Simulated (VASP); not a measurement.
# NbAu2 (P6/mmm) in VASP: further runs, part 2 of 2

VASP 6.6.1. Earlier steps stand in the parts before.

### Step 4. Single point, r2SCAN

This run uses another cell than the first one, of 16.87 Å³/atom.

File POSCAR:

```
NbAu2
1.0
    4.6297166974      0.0000000000      0.0000000000
   -2.3148583487      4.0094522723      0.0000000000
    0.0000000000      0.0000000000      2.7268279800
Nb Au
1 2
Direct
    0.0000000000      0.0000000000      0.0000000000
    0.3333333333      0.6666666667      0.5000000000
    0.6666666667      0.3333333333      0.5000000000
```

File INCAR.step1:

```
  PREC = Accurate
  ENCUT = 520
  ISMEAR = -1
  SIGMA = 0.1
  LREAL = False
  LASPH = True
  NELM = 80
  NBANDS = 24
  GGA = PE
  ALGO = Normal
  EDIFF = 1E-4
  LWAVE = True
  LCHARG = False
```

File INCAR.step2:

```
  PREC = Accurate
  ENCUT = 520
  EDIFF = 1E-6
  ISMEAR = -1
  SIGMA = 0.1
  LREAL = False
  LASPH = True
  NELM = 80
  ALGO = Normal
  ISIF = 2
  LWAVE = False
  LCHARG = False
  METAGGA = R2SCAN
  LMIXTAU = True
  NBANDS = 24
  ISTART = 1
```

File KPOINTS:

```
Automatic mesh
0
Gamma
  8 8 12
```

Potentials or basis: VASP PAW PBE potentials, release 64 (Nb_sv, Au).

Launch:

```
> cat potpaw_PBE.64/Nb_sv/POTCAR potpaw_PBE.64/Au/POTCAR > POTCAR
> cp INCAR.step1 INCAR
> mpirun -np 1 vasp_std > vasp.out
> cp INCAR.step2 INCAR
> mpirun -np 1 vasp_std > vasp.out
```

OUTCAR:

```text
PREC = Accurate
   ENCUT = 520
   EDIFF = 1E-6
   ISMEAR = -1
   LREAL = False
   LASPH = True
   NELM = 80
   ISIF = 2
   METAGGA = R2SCAN
   ISTART = 1

 ion  position               nearest neighbor table
   1  0.000  0.000  0.000-   2 3.00   3 3.00   2 3.00   3 3.00   3 3.00   3 3.00   2 3.00   2 3.00
                             3 3.00   3 3.00   2 3.00   2 3.00
   2  0.333  0.667  0.500-   3 2.67   3 2.67   3 2.67   1 3.00   1 3.00   1 3.00   1 3.00   1 3.00
                             1 3.00
   3  0.667  0.333  0.500-   2 2.67   2 2.67   2 2.67   1 3.00   1 3.00   1 3.00   1 3.00   1 3.00
                             1 3.00

  LATTYP: Found a hexagonal cell.
 ALAT       =     4.6297166974
 C/A-ratio  =     0.5889837669

  Lattice vectors:

 A1 = (   4.6297166974,   0.0000000000,   0.0000000000)
 A2 = (  -2.3148583487,   4.0094522723,   0.0000000000)
 A3 = (   0.0000000000,   0.0000000000,   2.7268279800)

Analysis of symmetry for initial positions (statically):
=====================================================================
 Subroutine PRICEL returns:
 Original cell was already a primitive cell.

 Routine SETGRP: Setting up the symmetry group for a
[... 164 lines left out ...]
  ext. energy  EPLUGINS =         0.00000000
  ---------------------------------------------------
  free energy    TOTEN  =      -126.52122541 eV

  energy without entropy =     -126.48319540  energy(sigma->0) =     -126.50221040

 E-fermi :  11.2194     XC(G=0): -13.9018

 val. band max:       11.1800464060   @ k =   0.1250   0.0000   0.2500
 cond. band min:      11.2269030570   @ k =   0.1250   0.1250   0.2500
 fundamental gap:      0.0468566510
 Fermi energy:        11.2193542512

 k-point     1 :       0.0000    0.0000    0.0000
  band No.  band energies     occupation
      1     -46.3440      2.00000
      2     -21.7629      2.00000
      3     -21.7629      2.00000
      4     -20.7415      2.00000
      5       0.9747      2.00000
      6       3.4571      2.00000
[... 637 lines left out ...]
     23      17.0759      0.00000
     24      21.7184      0.00000

 [... further k-points ...]
[... 5 lines left out ...]
  --------------------------------------------------------------------------------------
  -------------------------------------------------------------------------------------
  Total        1.3236328      1.3236328      1.3551401      0.0000000     -0.0000000      0.0000000
  in kB       41.8968044     41.8968044     42.8941014      0.0000000     -0.0000000      0.0000000
  external PRESSURE =      42.2292367 kB  Pullay stress =       0.0000000 kB

 VOLUME and BASIS-vectors are now :
 -----------------------------------------------------------------------------
  energy-cutoff  :      520.00
  volume of cell :       50.62
      direct lattice vectors                 reciprocal lattice vectors
     4.629716697  0.000000000  0.000000000     0.215995938  0.124705313  0.000000000
    -2.314858349  4.009452272  0.000000000     0.000000000  0.249410626  0.000000000
     0.000000000  0.000000000  2.726827980     0.000000000  0.000000000  0.366726470

 POSITION                                       TOTAL-FORCE (eV/Angst)
 -----------------------------------------------------------------------------------
      0.00000      0.00000      0.00000        -0.000000      0.000000     -0.000000
     -0.00000      2.67297      1.36341         0.000000      0.000000      0.000000
      2.31486      1.33648      1.36341        -0.000000     -0.000000     -0.000000
 -----------------------------------------------------------------------------------
    total drift:                                0.000000      0.000000     -0.000000

  FREE ENERGIE OF THE ION-ELECTRON SYSTEM (eV)
  ---------------------------------------------------
  free  energy   TOTEN  =      -126.5212254127 eV

  energy  without entropy=     -126.4831953959  energy(sigma->0) =     -126.50221040
```

OUTCAR.step1:

```text
PREC = Accurate
   ENCUT = 520
   ISMEAR = -1
   LREAL = False
   LASPH = True
   NELM = 80
[... 875 lines left out ...]
      0.00000      0.00000      0.00000         0.000000      0.000000      0.000000
     -0.00000      2.67297      1.36341         0.000000      0.000000     -0.000000
      2.31486      1.33648      1.36341        -0.000000     -0.000000      0.000000
 -----------------------------------------------------------------------------------
    total drift:                                0.000000      0.000000     -0.000000

  FREE ENERGIE OF THE ION-ELECTRON SYSTEM (eV)
  ---------------------------------------------------
  free  energy   TOTEN  =       -17.0715246300 eV

  energy  without entropy=      -17.0327172463  energy(sigma->0) =      -17.05212094
```

OSZICAR.step1:

```text
N       E                     dE             d eps       ncg     rms          rms(c)
DAV:   1     0.292372018453E+03    0.29237E+03   -0.18482E+04  3360   0.144E+03
DAV:   2    -0.742987288860E+01   -0.29980E+03   -0.28922E+03  3960   0.436E+02
DAV:   3    -0.185141795968E+02   -0.11084E+02   -0.10816E+02  5120   0.733E+01
DAV:   4    -0.188916373894E+02   -0.37746E+00   -0.37651E+00  4648   0.124E+01
DAV:   5    -0.189009220780E+02   -0.92847E-02   -0.92832E-02  4976   0.179E+00    0.151E+01
DAV:   6    -0.173653585053E+02    0.15356E+01   -0.47025E+00  3648   0.180E+01    0.983E+00
DAV:   7    -0.171309175166E+02    0.23444E+00   -0.10114E+00  4624   0.847E+00    0.454E+00
DAV:   8    -0.170754458478E+02    0.55472E-01   -0.20713E-01  3784   0.370E+00    0.240E+00
DAV:   9    -0.170720296817E+02    0.34162E-02   -0.19458E-02  4264   0.116E+00    0.337E-01
DAV:  10    -0.170714977025E+02    0.53198E-03   -0.13913E-03  4888   0.318E-01    0.985E-02
DAV:  11    -0.170715246300E+02   -0.26927E-04   -0.11222E-04  2456   0.836E-02
   1 F= -.17071525E+02 E0= -.17052121E+02  d E =-.388074E-01
```

Wall time 2.6 min (1 thread of Intel Xeon Platinum 8488C (Sapphire Rapids), shared host); peak memory 0.22 GiB.

Results:

| Item | Value |
| --- | --- |
| Free energy | -126.5212 eV |
| Pressure | 4.2 GPa |
| Band gap on the k mesh | zero (an odd number of electrons rules out a gap without spin polarisation) |

Caveat: the cell stands under pressure; the PAW data sets were made with another functional, which shifts forces and pressure a little; spin-orbit coupling is left out, which moves the levels of the heavy elements.

### Step 5. Single point, r2SCAN

This run uses another cell than the first one, of 17.22 Å³/atom.

File POSCAR:

```
NbAu2
1.0
    4.6609995164      0.0000000000      0.0000000000
   -2.3304997582      4.0365439882      0.0000000000
    0.0000000000      0.0000000000      2.7452530564
Nb Au
1 2
Direct
    0.0000000000      0.0000000000      0.0000000000
    0.3333333333      0.6666666667      0.5000000000
    0.6666666667      0.3333333333      0.5000000000
```

File INCAR.step1:

```
SYSTEM = NbAu2
PREC     = Accurate       ! precision mode
ENCUT    = 520            ! plane-wave cutoff, eV
ISMEAR   = -1             ! smearing method
SIGMA    = 0.1            ! smearing width, eV
LREAL    = .False.        ! projectors in reciprocal space
LASPH    = .True.         ! aspherical terms in the spheres
NELM     = 100            ! most SCF steps
NBANDS   = 24             ! bands
GGA      = PE             ! functional
ALGO     = Normal         ! electronic algorithm
EDIFF    = 1E-4           ! SCF threshold, eV
LWAVE    = .True.         ! write WAVECAR
LCHARG   = .False.        ! write CHGCAR
```

File INCAR.step2:

```
SYSTEM = NbAu2
PREC     = Accurate       ! precision mode
ENCUT    = 520            ! plane-wave cutoff, eV
EDIFF    = 1E-6           ! SCF threshold, eV
ISMEAR   = -1             ! smearing method
SIGMA    = 0.1            ! smearing width, eV
LREAL    = .False.        ! projectors in reciprocal space
LASPH    = .True.         ! aspherical terms in the spheres
NELM     = 100            ! most SCF steps
ALGO     = Normal         ! electronic algorithm
ISIF     = 2              ! what is computed and relaxed
LWAVE    = .False.        ! write WAVECAR
LCHARG   = .False.        ! write CHGCAR
METAGGA  = R2SCAN         ! meta-GGA
LMIXTAU  = .True.       
NBANDS   = 24             ! bands
ISTART   = 1
```

File KPOINTS:

```
regular mesh
0
Gamma
  8 8 12
  0 0 0
```

Potentials or basis: VASP PAW PBE potentials, release 64 (Nb_sv, Au).

Launch:

```
> cat potpaw_PBE.64/Nb_sv/POTCAR potpaw_PBE.64/Au/POTCAR > POTCAR
> cp INCAR.step1 INCAR
> mpirun -np 1 vasp_std > vasp.out
> cp INCAR.step2 INCAR
> mpirun -np 1 vasp_std > vasp.out
```

OUTCAR:

```text
SYSTEM = NbAu2
   PREC = Accurate
   ENCUT = 520
   EDIFF = 1E-6
   ISMEAR = -1
   LREAL = .False.
   LASPH = .True.
   NELM = 100
   ISIF = 2
   METAGGA = R2SCAN
   ISTART = 1

 ion  position               nearest neighbor table
   1  0.000  0.000  0.000-   2 3.02   3 3.02   2 3.02   3 3.02   2 3.02   2 3.02   3 3.02   3 3.02
                             3 3.02   3 3.02   2 3.02   2 3.02
   2  0.333  0.667  0.500-   3 2.69   3 2.69   3 2.69   1 3.02   1 3.02   1 3.02   1 3.02   1 3.02
                             1 3.02
   3  0.667  0.333  0.500-   2 2.69   2 2.69   2 2.69   1 3.02   1 3.02   1 3.02   1 3.02   1 3.02
                             1 3.02

  LATTYP: Found a hexagonal cell.
 ALAT       =     4.6609995164
 C/A-ratio  =     0.5889837677

  Lattice vectors:

 A1 = (   4.6609995164,   0.0000000000,   0.0000000000)
 A2 = (  -2.3304997582,   4.0365439882,   0.0000000000)
 A3 = (   0.0000000000,   0.0000000000,   2.7452530564)

Analysis of symmetry for initial positions (statically):
=====================================================================
 Subroutine PRICEL returns:
 Original cell was already a primitive cell.

 Routine SETGRP: Setting up the symmetry group for a
 hexagonal supercell.

 Subroutine GETGRP returns: Found 24 space group operations
 (whereof 24 operations were pure point group operations)
 out of a pool of 24 trial point group operations.

The static configuration has the point symmetry D_6h.

Analysis of symmetry for dynamics (positions and initial velocities):
=====================================================================
 Subroutine PRICEL returns:
 Original cell was already a primitive cell.

 Routine SETGRP: Setting up the symmetry group for a
 hexagonal supercell.

 Subroutine GETGRP returns: Found 24 space group operations
 (whereof 24 operations were pure point group operations)
[... 113 lines left out ...]
   TEBEG  =    0.0;   TEEND  =   0.0 temperature during run
   PSTRESS=    0.0 pullay stress
   NELECT =      35.0000    total number of electrons
   NUPDOWN=      -1.0000    fix difference up-down
   EMIN   =  10.00;   EMAX   =-10.00  energy-range for DOS
   EFERMI =   0.00;   METHOD = LEGACY
   ISMEAR =    -1;   SIGMA  =   0.10  broadening in eV -4-tet -1-fermi 0-gaus
   EFERMI_NEDOS =   21; number of points for ismear=-14 and -15
   IALGO  =     38    algorithm
   IMIX   =      4    mixing-type and parameters
     AMIX     =   0.40;   BMIX     =  1.00
     AMIX_MAG =   1.60;   BMIX_MAG =  1.00
  volume/ion in A,a.u.               =      17.22       116.18
  Fermi-wavevector in a.u.,A,eV,Ry     =   1.437939  2.717311 28.132340  2.067669
  Thomas-Fermi vector in A             =   2.556961
   LORBIT       =      0    0 simple, 1 ext, 2 COOP (PROOUT), +10 PAW based schemes
   METAGGA = R2SCAN    functional components
   LHFCALC =     F    Hartree Fock is set to
   AEXX    =    0.0000 exact exchange contribution
   IVDW    =     0    specifies the selected vdW correction
   LEPSILON=     F    determine dielectric tensor
   LRPA    =     F    only Hartree local field effects (RPA)
 non-spin polarized calculation
  energy-cutoff  :      520.00
  volume of cell :       51.65
 maximum number of plane-waves:      1412
 NGX is ok and might be reduce to    36
   NGX = 17   NGY = 17   NGZ = 11

 number of electron      34.9999994 magnetization

 Free energy of the ion-electron system (eV)
  ---------------------------------------------------
  ext. energy  EPLUGINS =         0.00000000
  ---------------------------------------------------
  free energy    TOTEN  =      -126.53526221 eV

  energy without entropy =     -126.49614959  energy(sigma->0) =     -126.51570590

 E-fermi :  10.8797     XC(G=0): -13.7675

 val. band max:       10.8782621652   @ k =   0.1250   0.1250   0.2500
 cond. band min:      10.8996662893   @ k =   0.2500   0.0000   0.2500
 fundamental gap:      0.0214041241
 Fermi energy:        10.8796528387

 k-point     1 :       0.0000    0.0000    0.0000
  band No.  band energies     occupation
      1     -46.7000      2.00000
      2     -22.1128      2.00000
      3     -22.1128      2.00000
      4     -21.1256      2.00000
      5       0.8263      2.00000
      6       3.3028      2.00000
[... 637 lines left out ...]
     23      16.5791      0.00000
     24      21.2195      0.00000

 [... further k-points ...]
[... 5 lines left out ...]
  --------------------------------------------------------------------------------------
  -------------------------------------------------------------------------------------
  Total        0.0154535      0.0154535      0.0317009      0.0000000      0.0000000      0.0000000
  in kB        0.4793634      0.4793634      0.9833554      0.0000000      0.0000000      0.0000000
  external PRESSURE =       0.6473608 kB  Pullay stress =       0.0000000 kB

 VOLUME and BASIS-vectors are now :
 -----------------------------------------------------------------------------
  energy-cutoff  :      520.00
  volume of cell :       51.65
      direct lattice vectors                 reciprocal lattice vectors
     4.660999516  0.000000000  0.000000000     0.214546257  0.123868339  0.000000000
    -2.330499758  4.036543988  0.000000000     0.000000000  0.247736678  0.000000000
     0.000000000  0.000000000  2.745253056     0.000000000  0.000000000  0.364265144

 POSITION                                       TOTAL-FORCE (eV/Angst)
 -----------------------------------------------------------------------------------
      0.00000      0.00000      0.00000        -0.000000      0.000000     -0.000000
     -0.00000      2.69103      1.37263        -0.000000      0.000000      0.000000
      2.33050      1.34551      1.37263         0.000000      0.000000     -0.000000
 -----------------------------------------------------------------------------------
    total drift:                                0.000000      0.000000     -0.000000

  FREE ENERGIE OF THE ION-ELECTRON SYSTEM (eV)
  ---------------------------------------------------
  free  energy   TOTEN  =      -126.5352622133 eV

  energy  without entropy=     -126.4961495873  energy(sigma->0) =     -126.51570590
```

OUTCAR.step1:

```text
SYSTEM = NbAu2
   PREC = Accurate
   ENCUT = 520
   ISMEAR = -1
   LREAL = .False.
   LASPH = .True.
[... 876 lines left out ...]
      0.00000      0.00000      0.00000        -0.000000     -0.000000      0.000000
     -0.00000      2.69103      1.37263         0.000000      0.000000      0.000000
      2.33050      1.34551      1.37263        -0.000000     -0.000000      0.000000
 -----------------------------------------------------------------------------------
    total drift:                                0.000000      0.000000     -0.000000

  FREE ENERGIE OF THE ION-ELECTRON SYSTEM (eV)
  ---------------------------------------------------
  free  energy   TOTEN  =       -17.1057485039 eV

  energy  without entropy=      -17.0656784963  energy(sigma->0) =      -17.08571350
```

OSZICAR.step1:

```text
N       E                     dE             d eps       ncg     rms          rms(c)
DAV:   1     0.287473492536E+03    0.28747E+03   -0.18500E+04  3360   0.145E+03
DAV:   2    -0.747988268371E+01   -0.29495E+03   -0.28434E+03  3912   0.431E+02
DAV:   3    -0.185648578611E+02   -0.11085E+02   -0.10831E+02  5328   0.725E+01
DAV:   4    -0.189109002868E+02   -0.34604E+00   -0.34487E+00  4552   0.115E+01
DAV:   5    -0.189183315531E+02   -0.74313E-02   -0.74297E-02  5064   0.160E+00    0.144E+01
DAV:   6    -0.173848845596E+02    0.15334E+01   -0.45961E+00  3616   0.177E+01    0.936E+00
DAV:   7    -0.171644615832E+02    0.22042E+00   -0.10078E+00  4712   0.819E+00    0.431E+00
DAV:   8    -0.171097099754E+02    0.54752E-01   -0.20424E-01  3736   0.369E+00    0.242E+00
DAV:   9    -0.171062193700E+02    0.34906E-02   -0.18334E-02  4352   0.113E+00    0.314E-01
DAV:  10    -0.171057221895E+02    0.49718E-03   -0.13226E-03  4848   0.301E-01    0.963E-02
DAV:  11    -0.171057485039E+02   -0.26314E-04   -0.10471E-04  2488   0.812E-02
   1 F= -.17105749E+02 E0= -.17085714E+02  d E =-.400700E-01
```

It took 2.7 min on 1 thread of Intel Xeon Platinum 8488C (Sapphire Rapids), shared host; peak memory 0.22 GiB.

What came out:

```
Free energy            : -126.5353 eV
Pressure               : 0.1 GPa
Band gap on the k mesh : zero (an odd number of electrons rules out a gap without spin polarisation)
```

Caveat: the PAW data sets were made with another functional, which shifts forces and pressure a little; spin-orbit coupling is left out, which moves the levels of the heavy elements.

### Step 6. The runs side by side

```csv
cell,gap on the mesh (eV),pressure (GPa)
"a = 4.566, b = 4.566, c = 2.689 Å, angles 90.0, 90.0, 120.0°, 3 atoms",none,14.3
"a = 4.598, b = 4.598, c = 2.708 Å, angles 90.0, 90.0, 120.0°, 3 atoms",none,8.9
"a = 4.630, b = 4.630, c = 2.727 Å, angles 90.0, 90.0, 120.0°, 3 atoms",none,4.2
"a = 4.661, b = 4.661, c = 2.745 Å, angles 90.0, 90.0, 120.0°, 3 atoms",none,0.1
```

Alike in all rows: task single point; level r2SCAN; potentials or basis VASP PAW PBE potentials, release 64 (Nb_sv, Au); no spin polarisation; k mesh 8 × 8 × 12; cutoff (eV) 520; smearing fermi-dirac 0.1 eV.

Caveats: the PAW data sets were made with another functional, which shifts forces and pressure a little; spin-orbit coupling is left out, which moves the levels of the heavy elements; the cell stands under pressure (at least some runs).

Absolute energies hang on the potentials; compare differences alone.

The gap in the log of VASP goes by the Fermi energy; the results here count the filled bands.